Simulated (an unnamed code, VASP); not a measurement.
## Li2O in two plane-wave programs

Aim: how closely do two programs agree when they are given the same cell, functional and k mesh? The cell is taken from a series of VASP runs on this material, whose earlier steps may have relaxed, scaled or displaced it; both programs get it as it stands.

Method: plane waves, with VASP 6.6.1 beside it; relaxation of cell and atoms at PBEsol and relaxation of cell and atoms at LDA, in the unnamed code.

## 1. The starting structure

The structure is cubic, space group Fm-3m (No. 225). Conventional cell: a = 4.577 Å, b = 4.577 Å, c = 4.577 Å, α = 90.00°, β = 90.00°, γ = 90.00°. Nearest to O lie 8 Li at 1.98 Å. Nearest to Li lie 4 O at 1.98 Å. Farther neighbours and most contacts between anions are not listed.

## 2. VASP: relaxation of cell and atoms, PBEsol

The relaxed volume is the usual yardstick between codes: its relative difference is about their pressure difference at one cell divided by the bulk modulus.

Lines of VASP's logs that name or quote its potential files are left out.

INCAR reads:

```
SYSTEM = Li2O
PREC = Accurate
ENCUT = 650
EDIFF = 1E-06
NELM = 100
ISMEAR = 0
SIGMA = 0.03
LREAL = .FALSE.
ALGO = Normal
GGA = PS
NBANDS = 12
LORBIT = 11
LWAVE = .FALSE.
LCHARG = .FALSE.
KPAR = 4
IBRION = 2
NSW = 50
ISIF = 3
EDIFFG = -0.006
```

POSCAR reads:

```
Li2O
1.0
    0.0000000000      2.2883781091      2.2883781091
    2.2883781091      0.0000000000      2.2883781091
    2.2883781091      2.2883781091      0.0000000000
O Li
1 2
Direct
    0.0000000000      0.0000000000      0.0000000000
    0.7500000000      0.7500000000      0.7500000000
    0.2500000000      0.2500000000      0.2500000000
```

KPOINTS reads:

```
Automatic mesh
0
Gamma
8 8 8
0 0 0
```

The projector-augmented-wave data sets are O and Li_sv (PBE family, release 64).

Started as:

```console
mpirun -np 4 vasp_std
```

Numbers of over 12 decimals in the logs are rounded to 6 here.

What it wrote:

```text
[banner, memory and clock lines left out]
running    4 mpi-ranks, on    1 nodes
 distrk:  each k-point on    1 cores,    4 groups
 distr:  one band on    1 cores,    1 groups

 POSCAR found type information on POSCAR O Li
 POSCAR found :  2 types and       3 ions
|                                                                             |
|               ----> ADVICE to this user running VASP <----                  |
|                                                                             |
|     You enforced a specific xc type in the INCAR file but a different       |
|     [... a line on the potential file left out ...]
|     I HOPE YOU KNOW WHAT YOU ARE DOING!                                     |
|                                                                             |

 LDA part: xc-table for (Slater+PW92), standard interpolation
 POSCAR, INCAR and KPOINTS ok, starting setup
 FFT: planning ... GRIDC
 FFT: planning ... GRID_SOFT
 FFT: planning ... GRID
 WAVECAR not read
 entering main loop
       N       E                     dE             d eps       ncg     rms          rms(c)
DAV:   1     0.503255080651E+02    0.50326E+02   -0.66390E+03   696   0.124E+03
DAV:   2    -0.104000981938E+02   -0.60726E+02   -0.58073E+02   824   0.260E+02
DAV:   3    -0.163328255179E+02   -0.59327E+01   -0.58814E+01  1316   0.593E+01
DAV:   4    -0.163704731605E+02   -0.37648E-01   -0.37643E-01   824   0.651E+00
DAV:   5    -0.163707049103E+02   -0.23175E-03   -0.23175E-03   956   0.421E-01    0.701E+00
DAV:   6    -0.148062716596E+02    0.15644E+01   -0.76718E+00   716   0.155E+01    0.277E+00
DAV:   7    -0.147653364281E+02    0.40935E-01   -0.18472E-01   808   0.325E+00    0.146E+00
DAV:   8    -0.147542320198E+02    0.11104E-01   -0.64253E-02   720   0.263E+00    0.370E-01
DAV:   9    -0.147528629193E+02    0.13691E-02   -0.61852E-03   884   0.684E-01    0.108E-01
DAV:  10    -0.147531406951E+02   -0.27778E-03   -0.58817E-04   744   0.213E-01    0.486E-02
DAV:  11    -0.147531186373E+02    0.22058E-04   -0.43968E-05   832   0.791E-02    0.109E-02
DAV:  12    -0.147531187288E+02   -0.91559E-07   -0.46287E-06   928   0.247E-02
   1 F= -.14753119E+02 E0= -.14753119E+02  d E =-.147531E+02
 curvature:   0.00 expect dE= 0.000E+00 dE for cont linesearch  0.000E+00
 trial: gam= 0.00000 g(F)=  0.123E-48 g(S)=  0.112E-05 ort = 0.000E+00 (trialstep = 0.100E+01)
 search vector abs. value=  0.112E-05
 reached required accuracy - stopping structural energy minimisation
```

Hardware: 4 MPI ranks of Intel Xeon Platinum 8259CL at 2.50GHz (Skylake/Cascade Lake), shared host.

OUTCAR, selected parts (step 2):

```text
ion  position               nearest neighbor table
   1  0.000  0.000  0.000-   2 1.98   2 1.98   2 1.98   2 1.98   3 1.98   3 1.98   3 1.98   3 1.98

  LATTYP: Found a face centered cubic cell.
 ALAT       =     4.5767562182

 Subroutine GETGRP returns: Found 48 space group operations
 (whereof 48 operations were pure point group operations)

The static configuration has the point symmetry O_h .

 Found     29 irreducible k-points:

   k-points           NKPTS =     29   k-points in BZ     NKDIM =     29   number of bands    NBANDS=     12

   dimension x,y,z NGX =    28 NGY =   28 NGZ =   28
   dimension x,y,z NGXF=    56 NGYF=   56 NGZF=   56

   ENCUT  =  650.0 eV  47.77 Ry    6.91 a.u.   6.73  6.73  6.73*2*pi/ulx,y,z

   NELECT =      12.0000    total number of electrons

 k-points in reciprocal lattice and weights: Automatic mesh
   0.00000000  0.00000000  0.00000000       0.002
   0.12500000  0.00000000  0.00000000       0.016
   0.25000000  0.00000000  0.00000000       0.016
   0.37500000  0.00000000  0.00000000       0.016
   0.50000000  0.00000000  0.00000000       0.008
   0.12500000  0.12500000  0.00000000       0.012
   0.25000000  0.12500000  0.00000000       0.047
   0.37500000  0.12500000  0.00000000       0.047
   0.50000000  0.12500000  0.00000000       0.047
[...]
-0.37500000  0.50000000  0.12500000       0.023
  -0.25000000  0.50000000  0.25000000       0.012

 average (electrostatic) potential at core
       1 -70.8509       2 -59.9374       3 -59.9374

 E-fermi :   1.5691

 k-point     1 :       0.0000    0.0000    0.0000
  band No.  band energies     occupation
    ...
      2     -40.4674      2.00000
      3     -14.0259      2.00000
      4       1.3734      2.00000
      5       1.3734      2.00000
      6       1.3734      2.00000
      7       6.7414      0.00000
      8      13.3292      0.00000
      9      13.3292      0.00000
     10      13.3293      0.00000
     11      20.4915      0.00000
    ...

 k-point     2 :       0.1250    0.0000    0.0000
  band No.  band energies     occupation
    ...
      2     -40.4801      2.00000
      3     -13.9954      2.00000
      4       0.8425      2.00000
      5       1.2975      2.00000
      6       1.2975      2.00000
      7       7.1583      0.00000
      8      13.3710      0.00000
      9      13.5511      0.00000
     10      13.5512      0.00000
     11      19.1244      0.00000
    ...

 k-point     3 :       0.2500    0.0000    0.0000
  band No.  band energies     occupation
    ...
      2     -40.5160      2.00000
      3     -13.9177      2.00000
      4      -0.2388      2.00000
      5       1.1262      2.00000
      6       1.1262      2.00000
      7       8.1564      0.00000
      8      13.1956      0.00000
      9      13.8128      0.00000
     10      13.8129      0.00000
     11      18.2719      0.00000
    ...

  Total        0.0048201      0.0048201      0.0048201      0.0000000     -0.0000000      0.0000000
  in kB        0.3222207      0.3222207      0.3222207      0.0000000     -0.0000000      0.0000000
  external PRESSURE =       0.3222207 kB  Pullay stress =       0.0000000 kB

  energy-cutoff  :      650.00
  volume of cell :       23.97
      direct lattice vectors                 reciprocal lattice vectors
     0.000000000  2.288378109  2.288378109    -0.218495361  0.218495361  0.218495361
     2.288378109  0.000000000  2.288378109     0.218495361 -0.218495361  0.218495361
     2.288378109  2.288378109  0.000000000     0.218495361  0.218495361 -0.218495361

 POSITION                                       TOTAL-FORCE (eV/Angst)
 -----------------------------------------------------------------------------------
      0.00000      0.00000      0.00000        -0.000000     -0.000000     -0.000000
      3.43257      3.43257      3.43257         0.000000     -0.000000      0.000000
      1.14419      1.14419      1.14419         0.000000      0.000000      0.000000
 -----------------------------------------------------------------------------------
    total drift:                                0.000000      0.000000      0.000000

  FREE ENERGIE OF THE ION-ELECTRON SYSTEM (eV)
  ---------------------------------------------------
  free  energy   TOTEN  =       -14.7531187288 eV

  energy  without entropy=      -14.7531187288  energy(sigma->0) =      -14.75311873

 reached required accuracy - stopping structural energy minimisation

 total charge
# of ion       s       p       d       tot
------------------------------------------
    1        1.526   3.496   0.000   5.022
    2        2.038   0.100   0.000   2.138
    3        2.038   0.100   0.000   2.138
--------------------------------------------------
tot          5.602   3.695   0.000   9.297

[... 3 further parts left out ...]
```

## 3. The unnamed code: relaxation of cell and atoms, PBEsol

The unnamed code runs on its default PAW (the set named soft_2) files.

The same cell, functional, mesh and smearing now go to the unnamed code, which takes its cutoff from its data sets.

input.yaml reads:

```yaml
crystal:
  lattice:
    - [0.0, 2.2883781091, 2.2883781091]
    - [2.2883781091, 0.0, 2.2883781091]
    - [2.2883781091, 2.2883781091, 0.0]
  atoms:
    - { symbol: O, position: [0.0, 0.0, 0.0] }
    - { symbol: Li, position: [0.75, 0.75, 0.75] }
    - { symbol: Li, position: [0.25, 0.25, 0.25] }
hamiltonian:
  xc: pbesol
  pseudopotentials: { kind: paw }
kpoints:
  mp_grid: { grid: [8, 8, 8] }
scf:
  occupations: { method: gaussian, width: 0.03 }
relax:
  f_tol: 0.01
  max_steps: 60
  cell: { stress_tol: 0.05 }
output:
  forces: true
  stress: true
```

Started as:

```console
dft run input.yaml --threads 4 --pin off --max-ram 9216MiB --backend cpu --events-out ev --progress --plain --runs-dir out
```

What it wrote:

```text
Engine: dft, aarch64-unknown-linux-gnu
Pseudopotentials: kind: paw
Pseudopotential: O, paw, valence charge 6, recommended cutoff 420 eV (normal), O.paw
Pseudopotential: Li, paw, valence charge 3, recommended cutoff 420 eV (normal), Li.paw
Functional definition: PBEsol
  exchange = pbesol_x
  correlation = pbesol_c
Crystal: 3 atoms, lattice volume = 23.967 Å³
Basis set: ecut = 420 eV, 459 PW (Γ), exchange–correlation on 48×48×48 points (8 copies of the dense FFT grid, shifted against one another)
Bands: 10, of which v1, the nominal top of the filled ones, is band 6 counted from 1 (5 counted from 0)
Symmetry: 48 space group operations
Space group: Fm-3m (ITA 225), of the structure as read, at distance tolerance 2.9e-5 Å
k-points: 29 of 512
Non-local potential: O, projectors of the file, l = 0: 2, l = 1: 2, l = 2: 1
Non-local potential: Li, projectors of the file, l = 0: 3, l = 1: 2, l = 2: 1
PAW form: soft (Blöchl's): semilocal exchange-correlation on the pseudo side does not see the compensation charge
PAW frozen core: O, regenerated for the run's functional, and the local potential with it (the file was generated under x = pbe(κ = 0.804, μ = 0.219515), c = pbe(β = 0.066725))
PAW one-centre angular grid: O, 110 points (default); XC on 64 Gauss nodes
PAW one-centre angular grid: Li, 110 points (default); XC on 64 Gauss nodes
Initial density: superposition of atomic densities (neutral atoms: chi_scale 0, normalization atom), corrected by the library's trained network
Initial wavefunctions: pseudopotential atomic-orbital guess
Functional: x = pbesol(κ = 0.804, μ = 0.123457), c = pbesol(β = 0.046)
SCF iter   1: F=—  HF=-969.891738 eV  |F-HF|=—  |Δ(HF+E_count)|=         —  Δρ=1.31e-2  dr2=3.50e-2  ethr=1.77e-3  ⟨swp⟩=5.3  Hψ=1630  notcnv=0
preconditioner: auto → none  [insulator: Δε(μ)=4.696 eV  Ē_g=15.926 eV  σ=0.030 eV  W_gap=1.00  n_scr=8 (ndim 8)  ℏωp=21.5 eV  f_vac=0.000  D(μ)=0.00/eV (n_scr^D=0)  ε∞_Penn≈2.8]
SCF iter   2: F=—  HF=-969.881814 eV  |F-HF|=—  |Δ(HF+E_count)|=   9.92e-3  Δρ=4.21e-3  dr2=4.30e-3  ethr=2.92e-4  ⟨swp⟩=2.0  Hψ=614  notcnv=0
SCF iter   3: F=—  HF=-969.880664 eV  |F-HF|=—  |Δ(HF+E_count)|=   1.15e-3  Δρ=6.12e-4  dr2=3.07e-5  ethr=3.58e-5  ⟨swp⟩=2.4  Hψ=473  notcnv=0
SCF iter   4: F=—  HF=-969.880656 eV  |F-HF|=—  |Δ(HF+E_count)|=   7.49e-6  Δρ=1.81e-4  dr2=6.15e-6  ethr=2.56e-7  ⟨swp⟩=2.2  Hψ=396  notcnv=0
iter 5 did not close the SCF: its close was put off for the readings that it lacked (scf_convergence_deferred on its scf_iter line)
SCF iter   5: F=-969.880655 eV  HF=-969.880655 eV  |F-HF|=1.07e-9  |Δ(HF+E_count)|=   1.57e-6  Δρ=5.81e-6  dr2=6.84e-9  ethr=5.13e-8  ⟨swp⟩=2.2  Hψ=386  notcnv=0
SCF iter   6: F=-969.880655 eV  HF=-969.880655 eV  |F-HF|=5.02e-11  |Δ(HF+E_count)|=   1.83e-9  Δρ=1.00e-6  dr2=1.59e-10  ethr=5.70e-11  ⟨swp⟩=1.7  Hψ=855  notcnv=0
SCF 1 converged in 6 iterations: F = -969.880655 eV  dr2 = 1.59e-10
  greatest PAW one-centre occupation: 1.000 electrons in one spin orbital (limit 2), on the Li atom at site 2 (counted from 0), in its partial waves of l = 0
relax step   1: F+E_penalty+E_count = -969.88065484 eV  Δ(F+E_penalty+E_count) = +0.000e0 eV  max|allowed force component| = 2.467e-17 eV/Å  Δτ_max = 0.0000 Å  P = +0.166 GPa  Ω = 23.967 Å³  (6 SCF iters, dr2 threshold 1.00e-7 eV, accepted)
[...]
relax step   2: F+E_penalty+E_count = -969.88061760 eV  Δ(F+E_penalty+E_count) = +3.724e-5 eV  max|allowed force component| = 1.018e-16 eV/Å  Δτ_max = 0.0000 Å  P = +0.112 GPa  Ω = 23.981 Å³  energy of the carried Pulay correction = -4.973e-5 eV  (6 SCF iters, dr2 threshold 6.85e-8 eV, accepted)
[...]
relax step   3: F+E_penalty+E_count = -969.88052437 eV  Δ(F+E_penalty+E_count) = +9.323e-5 eV  max|allowed force component| = 4.626e-17 eV/Å  Δτ_max = 0.0000 Å  P = +0.000 GPa  Ω = 24.012 Å³  energy of the carried Pulay correction = -1.535e-4 eV  (6 SCF iters, dr2 threshold 3.13e-8 eV, accepted)
[...]
relax step   4: F+E_penalty+E_count = -969.88078604 eV  Δ(F+E_penalty+E_count) = -2.617e-4 eV  max|allowed force component| = 3.392e-17 eV/Å  Δτ_max = 0.0000 Å  P = +0.011 GPa  Ω = 24.012 Å³  stress off target by 1.15e-2 GPa  SCF on the basis re-selected at this cell (its energy is not comparable with the rows above)  (8 SCF iters)
basis re-selected at this cell: Δ(F+E_penalty+E_count) = -2.617e-4 eV, ΔP = +0.011 GPa vs the last step (what re-selecting the basis moved, of the pressure what is left beyond the Pulay correction that the steps carried, after the strain that the cell walked since its last selection, with what the two solves' SCF thresholds leave and, on support functions, any second-order correction that the steps lacked; it is no m [...]
SCF converged after 8 iterations
Free energy (F): -969.880786 eV
Harris-Foulkes:  -969.880786 eV  (|F-HF|=2.27e-13)
Internal energy: -969.880786 eV  (E = F + TS)
E sigma→0 (E₀):  -969.880786 eV
Fermi energy:    5.432364 eV
--- Per-component energies (eV) ---
  E_band       = -170.152920
  E_kinetic    = 222.377742
  E_local      = -560.029742  (includes V_loc(G=0)·N_el)
  E_nonlocal   = -17.577735
  E_hartree    = 184.058704
  E_xc         = -96.251291
  E_vxc        = -123.941161  (∫ρ·V_xc dr)
  E_paw        = -191.645221  (= ΣΔE_a)
  E_vpaw       = -59.102006  (= ΣTr[D̂ρ^β])
  E_aug_tail   = 0.002575  (compensation charges beyond the density's cutoff)
  E_ewald      = -510.851106
  E_core_change = 0.035288  (= ΣΔE_core)
  E_smearing   = -0.000000  (= −TS)
  E_closure    = -0.000000  (closes the sum)
  Σ components = -969.880786   (vs F -969.880786, Δ=0.00e0)
--- Forces (eV/Å), atoms counted from 1 ---
  atom   1  O     -0.00000000     0.00000000    -0.00000000
  atom   2  Li     0.00000000    -0.00000000     0.00000000
  atom   3  Li     0.00000000     0.00000000     0.00000000
  max |Σ_I F_I| component: 5.55e-17 eV/Å
--- Stress (GPa, compression-positive) ---
        0.011491      -0.000000      -0.000000
       -0.000000       0.011491      -0.000000
       -0.000000      -0.000000       0.011491
  P = ⅓ Tr σ = 0.0115 GPa (0.115 kbar)
--- Relaxed structure (3 steps of the walk, 3 accepted, 1 SCFs on fresh bases) ---
  F+E_penalty+E_count = -969.88078604 eV   max|allowed force component| = 3.392e-17 eV/Å   (the final SCF, on the basis selected at the relaxed cell)
  cell:  # Å, volume = 24.0116 Å³
    - [0, 2.289796, 2.289796]
    - [2.289796, 0, 2.289796]
    - [2.289796, 2.289796, 0]
  atoms:
    - { symbol: O, position: [0, 0, 0] }
    - { symbol: Li, position: [0.75, 0.75, 0.75] }
    - { symbol: Li, position: [0.25, 0.25, 0.25] }
```

Wall time 1 s (4 threads of Arm Neoverse V1, shared host); peak memory 0.3 GiB; 2.8 s of CPU time.

## 4. Side by side

Known differences besides the potentials themselves: both relaxations stop at a tolerance, which leaves soft axes loose, and VASP keeps its plane-wave basis; the cutoff is 420 eV in the unnamed code and 650 eV in VASP; the unnamed code makes its cores anew for this functional, VASP keeps those of its PBE data sets; VASP leaves aspherical gradient terms in its spheres out (LASPH is not set), the unnamed code keeps them; the unnamed code adds a Pulay correction to the stress that steers its cell, VASP none. Total energies have different zeros and are not compared.

The two programs side by side:

```
                                         quantity  unnamed  VASP  difference
                                      volume (Å³)   24.01  23.97     +0.19 %
edge a after relaxation, in the typed setting (Å)   3.238  3.236     +0.06 %
```

The walks stopped with 0.01 GPa left in the unnamed code and 0.03 GPa in VASP; each walk ends within a tolerance, so the volume difference is uncertain by about these residues over the bulk modulus, most in soft cells.

[end of part 1 of 2]

[Lines on the potential files, build, host, timing and source positions are cut from VASP's logs without a mark.]

[Logs are printed without paths, hosts, clocks, repeated set-up lines and the standing remarks that a program may print on its own settings, such as how far it seeks lower states.]

[Hosts, paths, dates, database ids (printed as entryN), source tags and the programs' standing remarks are cut or masked in the printed files.]
